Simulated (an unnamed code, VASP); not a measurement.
# Cross-check of Cs3GaSe3 (P2_1/c) between VASP and the unnamed code, part 2 of 3

Aim: how closely do two programs agree when they are given the same cell, functional and k mesh? Of the first pair: The structure shown is the start of the unnamed-code relaxation below; VASP solves that cell, so the two are compared at the walk's first step.

VASP 6.6.1 and the unnamed code.

So far: Set-up; the unnamed code: relaxation, LDA.

## (3) VASP: single point, LDA, start cell, pair 1

Level of this step: LDA; plane waves and PAW (Cs_sv, Ga_d, Se) (VASP).

The same cell, functional (in two slightly different forms), mesh and smearing now go to VASP, with its own data sets.

Lines of VASP's logs that name or quote its potential files are left out.

Input file INCAR:

```
SYSTEM = Cs3GaSe3
PREC = Accurate
ENCUT = 400
EDIFF = 1E-06
NELM = 120
ISMEAR = -1
SIGMA = 0.01
LREAL = .FALSE.
ALGO = Normal
GGA = PW92
NBANDS = 136
LORBIT = 11
LWAVE = .FALSE.
LCHARG = .FALSE.
ISIF = 2
LASPH = .TRUE.
GGA_COMPAT = .FALSE.
EFERMI = MIDGAP
KPAR = 4
```

Input file POSCAR:

```
Cs3GaSe3
1.0
    8.6217630000      0.0000000000      0.0000000000
    0.0000000000     13.8643750000      0.0000000000
   -6.7148650000      0.0000000000      9.0666910000
Cs Ga Se
12 4 12
Direct
    0.6453755306      0.9225916964      0.3861384214
    0.3546245703      0.4225916963      0.1138616337
    0.3546245703      0.0774083037      0.6138616337
    0.6453755306      0.5774083036      0.8861384214
    0.8696578867      0.1931167651      0.5860418922
    0.1303422142      0.6931167651      0.9139581629
    0.1303422142      0.8068832349      0.4139581629
    0.8696578867      0.3068832349      0.0860418922
    0.6215651162      0.6286625614      0.4856142114
    0.3784349847      0.1286625614      0.0143858437
    0.3784349847      0.3713374386      0.5143858437
    0.6215651162      0.8713374386      0.9856142114
    0.9321541782      0.9429223459      0.8404769722
    0.0678459227      0.4429223459      0.6595230829
    0.0678459227      0.0570776541      0.1595230829
    0.9321541782      0.5570776541      0.3404769722
    0.8642568931      0.3958065906      0.3926599572
    0.1357432078      0.8958065906      0.1073400979
    0.1357432078      0.6041934094      0.6073400979
    0.8642568931      0.1041934094      0.8926599572
    0.6545015376      0.6603202452      0.1956323977
    0.3454985633      0.1603202452      0.3043676573
    0.3454985633      0.3396797548      0.8043676574
    0.6545015376      0.8396797548      0.6956323978
    0.1109076681      0.5542915566      0.2406440232
    0.8890924328      0.0542915566      0.2593560318
    0.8890924328      0.4457084434      0.7593560318
    0.1109076681      0.9457084434      0.7406440232
```

Input file KPOINTS:

```
Automatic mesh
0
Gamma
4 2 3
0 0 0
```

PAW data sets: Cs_sv, Ga_d and Se (LDA family, release 64).

On the command line:

```console
> mpirun -np 4 vasp_std
```

Numbers of over 12 decimals in the logs are rounded to 6 here.

What it wrote:

```text
[banner, memory and clock lines left out]
running    4 mpi-ranks, on    1 nodes
 distrk:  each k-point on    1 cores,    4 groups
 distr:  one band on    1 cores,    1 groups

 POSCAR found type information on POSCAR CsGaSe
 POSCAR found :  3 types and      28 ions
|                                                                             |
|               ----> ADVICE to this user running VASP <----                  |
|                                                                             |
|     You have a (more or less) 'large supercell' and for larger cells it     |
|     might be more efficient to use real-space projection operators.         |
|     Therefore, try LREAL= Auto in the INCAR file.                           |
|     Mind: For very accurate calculation, you might also keep the            |
|     reciprocal projection scheme (i.e. LREAL=.FALSE.).                      |
|                                                                             |

|                                                                             |
|               ----> ADVICE to this user running VASP <----                  |
|                                                                             |
|     You enforced a specific xc type in the INCAR file but a different       |
|     [... a line on the potential file left out ...]
|     I HOPE YOU KNOW WHAT YOU ARE DOING!                                     |
|                                                                             |

 LDA part: xc-table for (Slater(with rela. corr.)+PW92), standard interpolation
 POSCAR, INCAR and KPOINTS ok, starting setup
 FFT: planning ... GRIDC
 FFT: planning ... GRID_SOFT
 FFT: planning ... GRID
 WAVECAR not read
 entering main loop
       N       E                     dE             d eps       ncg     rms          rms(c)
DAV:   1     0.190642967196E+04    0.19064E+04   -0.79907E+04  3808   0.132E+03
DAV:   2     0.199561056549E+03   -0.17069E+04   -0.16430E+04  5224   0.325E+02
DAV:   3    -0.927283536447E+02   -0.29229E+03   -0.28860E+03  4288   0.139E+02
DAV:   4    -0.113604046190E+03   -0.20876E+02   -0.20796E+02  5632   0.441E+01
DAV:   5    -0.113916612174E+03   -0.31257E+00   -0.31177E+00  4392   0.525E+00    0.111E+01
DAV:   6    -0.108134211500E+03    0.57824E+01   -0.11144E+01  5488   0.157E+01    0.647E+00
DAV:   7    -0.107244673318E+03    0.88954E+00   -0.74044E+00  4624   0.448E+00    0.281E+00
DAV:   8    -0.107195458630E+03    0.49215E-01   -0.85686E-01  5232   0.330E+00    0.110E+00
DAV:   9    -0.107170706867E+03    0.24752E-01   -0.13588E-01  4848   0.128E+00    0.427E-01
DAV:  10    -0.107171290102E+03   -0.58324E-03   -0.15664E-02  5264   0.324E-01    0.272E-01
DAV:  11    -0.107172315321E+03   -0.10252E-02   -0.51378E-03  4728   0.152E-01    0.937E-02
DAV:  12    -0.107172149914E+03    0.16541E-03   -0.14305E-03  4840   0.106E-01    0.538E-02
DAV:  13    -0.107172179947E+03   -0.30033E-04   -0.45099E-04  5040   0.459E-02    0.148E-02
DAV:  14    -0.107172186487E+03   -0.65401E-05   -0.50466E-05  4520   0.213E-02    0.721E-03
DAV:  15    -0.107172186213E+03    0.27440E-06   -0.72608E-06  3968   0.737E-03
   1 F= -.10717219E+03 E0= -.10717219E+03  d E =0.000000E+00
```

From OUTCAR (step 3):

```text
ion  position               nearest neighbor table
   1  0.645  0.923  0.386-
   2  0.355  0.423  0.114-
   3  0.355  0.077  0.614-
   4  0.645  0.577  0.886-
   5  0.870  0.193  0.586-
   6  0.130  0.693  0.914-
   7  0.130  0.807  0.414-
   8  0.870  0.307  0.086-
   9  0.622  0.629  0.486-
  10  0.378  0.129  0.014-
  11  0.378  0.371  0.514-
  12  0.622  0.871  0.986-
  13  0.932  0.943  0.840-  28 2.39  24 2.41  20 2.47  18 2.51
  14  0.068  0.443  0.660-  27 2.39  23 2.41  19 2.47  17 2.51
  15  0.068  0.057  0.160-  26 2.39  22 2.41  18 2.47  20 2.51
  16  0.932  0.557  0.340-  25 2.39  21 2.41  17 2.47  19 2.51
  17  0.864  0.396  0.393-  16 2.47  14 2.51
  18  0.136  0.896  0.107-  15 2.47  13 2.51
  19  0.136  0.604  0.607-  14 2.47  16 2.51
  20  0.864  0.104  0.893-  13 2.47  15 2.51
  21  0.655  0.660  0.196-  16 2.41
  22  0.345  0.160  0.304-  15 2.41
  23  0.345  0.340  0.804-  14 2.41
  24  0.655  0.840  0.696-  13 2.41
  25  0.111  0.554  0.241-  16 2.39
  26  0.889  0.054  0.259-  15 2.39
  27  0.889  0.446  0.759-  14 2.39
  28  0.111  0.946  0.741-  13 2.39

  LATTYP: Found a simple monoclinic cell.
 ALAT       =     8.6217630000
 B/A-ratio  =     1.6080672828
 C/A-ratio  =     1.0746119657
 COS(beta)  =    -0.2058162735

 Subroutine GETGRP returns: Found  4 space group operations
 (whereof  2 operations were pure point group operations)

The static configuration has the point symmetry S_2 .
 The point group associated with its full space group is C_2h.

 Found     14 irreducible k-points:

   k-points           NKPTS =     14   k-points in BZ     NKDIM =     14   number of bands    NBANDS=    136

   dimension x,y,z NGX =    56 NGY =   90 NGZ =   80
   dimension x,y,z NGXF=   112 NGYF=  180 NGZF=  160

   ENCUT  =  400.0 eV  29.40 Ry    5.42 a.u.  14.06 22.61 18.40*2*pi/ulx,y,z

   NELECT =     232.0000    total number of electrons

 k-points in reciprocal lattice and weights: Automatic mesh
   0.00000000  0.00000000  0.00000000       0.042
   0.25000000  0.00000000 -0.00000000       0.083
   0.50000000  0.00000000 -0.00000000       0.042
   0.00000000  0.50000000  0.00000000       0.042
   0.25000000  0.50000000 -0.00000000       0.083
   0.50000000  0.50000000 -0.00000000       0.042
   0.00000000  0.00000000  0.33333333       0.083
   0.25000000  0.00000000  0.33333333       0.083
   0.50000000  0.00000000  0.33333333       0.083
[...]
0.50000000  0.50000000  0.33333333       0.083
  -0.25000000  0.50000000  0.33333333       0.083

 average (electrostatic) potential at core
       1 -48.7344       2 -48.7344       3 -48.7344       4 -48.7344       5 -48.7928
       6 -48.7928       7 -48.7928       8 -48.7928       9 -48.5946      10 -48.5946
      11 -48.5946      12 -48.5946      13 -69.6984      14 -69.6984      15 -69.6984
      16 -69.6984      17 -62.1293      18 -62.1293      19 -62.1292      20 -62.1292
      21 -61.6483      22 -61.6483      23 -61.6483      24 -61.6483      25 -61.5834
      26 -61.5834      27 -61.5834      28 -61.5834

 E-fermi :   1.7937

 k-point     1 :       0.0000    0.0000    0.0000
  band No.  band energies     occupation
    ...
    112       0.6286      2.00000
    113       0.6690      2.00000
    114       0.7027      2.00000
    115       0.7248      2.00000
    116       0.7668      2.00000
    117       2.7636      0.00000
    118       3.2619      0.00000
    119       3.6350      0.00000
    120       3.7480      0.00000
    121       4.0049      0.00000
    ...

 k-point     2 :       0.2500    0.0000   -0.0000
  band No.  band energies     occupation
    ...
    112       0.6324      2.00000
    113       0.6796      2.00000
    114       0.6877      2.00000
    115       0.7244      2.00000
    116       0.7250      2.00000
    117       3.3136      0.00000
    118       3.3705      0.00000
    119       3.8202      0.00000
    120       3.8532      0.00000
    121       4.0581      0.00000
    ...

 k-point     3 :       0.5000    0.0000   -0.0000
  band No.  band energies     occupation
    ...
    112       0.6868      2.00000
    113       0.6979      2.00000
    114       0.7236      2.00000
    115       0.7430      2.00000
    116       0.8108      2.00000
    117       3.6153      0.00000
    118       3.7230      0.00000
    119       3.8098      0.00000
    120       3.8588      0.00000
    121       4.0422      0.00000
    ...

  Total      -11.9667938    -11.5924023    -12.8897505      0.0000000      0.0000000     -0.2080033
  in kB      -17.6906259    -17.1371593    -19.0550416      0.0000000      0.0000000     -0.3074932
  external PRESSURE =     -17.9609423 kB  Pullay stress =       0.0000000 kB

  energy-cutoff  :      400.00
  volume of cell :     1083.79
      direct lattice vectors                 reciprocal lattice vectors
     8.621763000  0.000000000  0.000000000     0.115985559  0.000000000  0.085899847
     0.000000000 13.864375000  0.000000000     0.000000000  0.072127305  0.000000000
    -6.714865000  0.000000000  9.066691000     0.000000000  0.000000000  0.110293822

 POSITION                                       TOTAL-FORCE (eV/Angst)
 -----------------------------------------------------------------------------------
      2.97141     12.79116      3.50100        -0.015816      0.044647      0.034627
      2.29292      5.85897      1.03235         0.015816      0.044647     -0.034627
     -1.06451      1.07322      5.56569         0.015816     -0.044647     -0.034627
     -0.38603      8.00541      8.03434        -0.015816     -0.044647      0.034627
      3.56279      2.67744      5.31346        -0.007838      0.050052      0.025061
     -5.01333      9.60963      8.28658         0.007838      0.050052     -0.025061
     -1.65589     11.18693      3.75323         0.007838     -0.050052     -0.025061
      6.92022      4.25474      0.78012        -0.007838     -0.050052      0.025061
      2.09815      8.71601      4.40291         0.071091     -0.028539     -0.000712
      3.16618      1.78383      0.13043        -0.071091     -0.028539      0.000712
     -0.19125      5.14836      4.66378        -0.071091      0.028539      0.000712
     -1.25928     12.08055      8.93626         0.071091      0.028539     -0.000712
      2.39312     13.07303      7.62034        -0.003938      0.012244      0.020153
     -3.84366      6.14084      5.97969         0.003938      0.012244     -0.020153
     -0.48622      0.79135      1.44635         0.003938     -0.012244     -0.020153
      5.75056      7.72353      3.08700        -0.003938     -0.012244      0.020153
      4.81476      5.48761      3.56013         0.039288      0.098819      0.033310
      0.44957     12.41980      0.97322        -0.039288      0.098819     -0.033310
     -2.90786      8.37676      5.50656        -0.039288     -0.098819     -0.033310
      1.45733      1.44458      8.09347         0.039288     -0.098819      0.033310
      4.32931      9.15493      1.77374         0.029560     -0.041500      0.021314
      0.93502      2.22274      2.75961        -0.029560     -0.041500     -0.021314
     -2.42241      4.70945      7.29295        -0.029560      0.041500     -0.021314
      0.97188     11.64164      6.30708         0.029560      0.041500      0.021314
     -0.65967      7.68491      2.18184        -0.043210     -0.092409      0.051829
      5.92400      0.75272      2.35150         0.043210     -0.092409     -0.051829
      2.56657      6.17947      6.88485         0.043210      0.092409     -0.051829
     -4.01710     13.11166      6.71519        -0.043210      0.092409      0.051829
 -----------------------------------------------------------------------------------
    total drift:                               -0.001619     -0.000298     -0.001611

  FREE ENERGIE OF THE ION-ELECTRON SYSTEM (eV)
  ---------------------------------------------------
  free  energy   TOTEN  =      -107.1721862129 eV

  energy  without entropy=     -107.1721862129  energy(sigma->0) =     -107.17218621

 total charge
# of ion       s       p       d       tot
------------------------------------------
    1        1.841   4.673   0.041   6.555
    2        1.841   4.673   0.041   6.555
    3        1.841   4.673   0.041   6.555
    4        1.841   4.673   0.041   6.555
    5        1.840   4.674   0.037   6.551
    6        1.840   4.674   0.037   6.551
    7        1.840   4.674   0.037   6.551
    8        1.840   4.674   0.037   6.551
    9        1.843   4.670   0.047   6.560
   10        1.843   4.670   0.047   6.560
   11        1.843   4.670   0.047   6.560
   12        1.843   4.670   0.047   6.560
   13        0.856   0.731  10.030  11.617
   14        0.856   0.731  10.030  11.617
   15        0.856   0.731  10.030  11.617
   16        0.856   0.731  10.030  11.617
   17        1.457   2.388   0.017   3.862
   18        1.457   2.388   0.017   3.862
   19        1.457   2.388   0.017   3.862
   20        1.457   2.388   0.017   3.862
   21        1.450   2.386   0.010   3.847
   22        1.450   2.386   0.010   3.847
   23        1.450   2.386   0.010   3.847
   24        1.450   2.386   0.010   3.847
   25        1.451   2.385   0.011   3.847
   26        1.451   2.385   0.011   3.847
   27        1.451   2.385   0.011   3.847
   28        1.451   2.385   0.011   3.847
--------------------------------------------------
tot         42.955  87.629  40.770 171.354

[... 3 further parts left out ...]
```

The run ends at a pressure of -1.80 GPa, with forces up to 0.11 eV/Å.

## (4) Side by side

Known differences besides the potentials themselves: the data sets hold 352 valence electrons in the unnamed code (on its default PAW (the set named soft_2) files) and 232 in VASP; the cutoff is 420 eV in the unnamed code and 400 eV in VASP; VASP's log shows a relativistic correction to its local exchange, the unnamed code's none. Total energies have different zeros and are not compared.

Forces on 7 of the 28 atoms, those with the largest forces and the largest differences (eV/Å; atoms numbered as in POSCAR):

```
atom         unnamed x, y, z            VASP x, y, z
Se18   -0.044, 0.112, -0.042   -0.039, 0.099, -0.033
Se19  -0.044, -0.112, -0.042  -0.039, -0.099, -0.033
Se20    0.044, -0.112, 0.042    0.039, -0.099, 0.033
Se25   -0.060, -0.097, 0.059   -0.043, -0.092, 0.052
Se26   0.060, -0.097, -0.059   0.043, -0.092, -0.052
Se27    0.060, 0.097, -0.059    0.043, 0.092, -0.052
Se28    -0.060, 0.097, 0.059    -0.043, 0.092, 0.052
```

The forces differ by 7.1 meV/Å r.m.s., which is 16.0 % of the r.m.s. force of 0.045 eV/Å (both taken over all components).

## (5) the unnamed code: relaxation, LDA

This run makes the geometry at which the two programs are then compared. The cell compared in this pair holds 966.91 Å³, against 1083.79 Å³ for the pair before.

The structure compared here is the end of the unnamed-code relaxation.

This is the run of step 2 again, met here at its other cell.

(Part 2 of 3 ends here.)

[Lines on the potential files, build, host, timing and source positions are cut from VASP's logs without a mark.]

[Logs are printed without paths, hosts, clocks, repeated set-up lines and the standing remarks that a program may print on its own settings, such as how far it seeks lower states.]

[Hosts, paths, dates, database ids (printed as entryN), source tags and the programs' standing remarks are cut or masked in the printed files.]

[VASP runs that did not converge can be left out without a line of their own.]
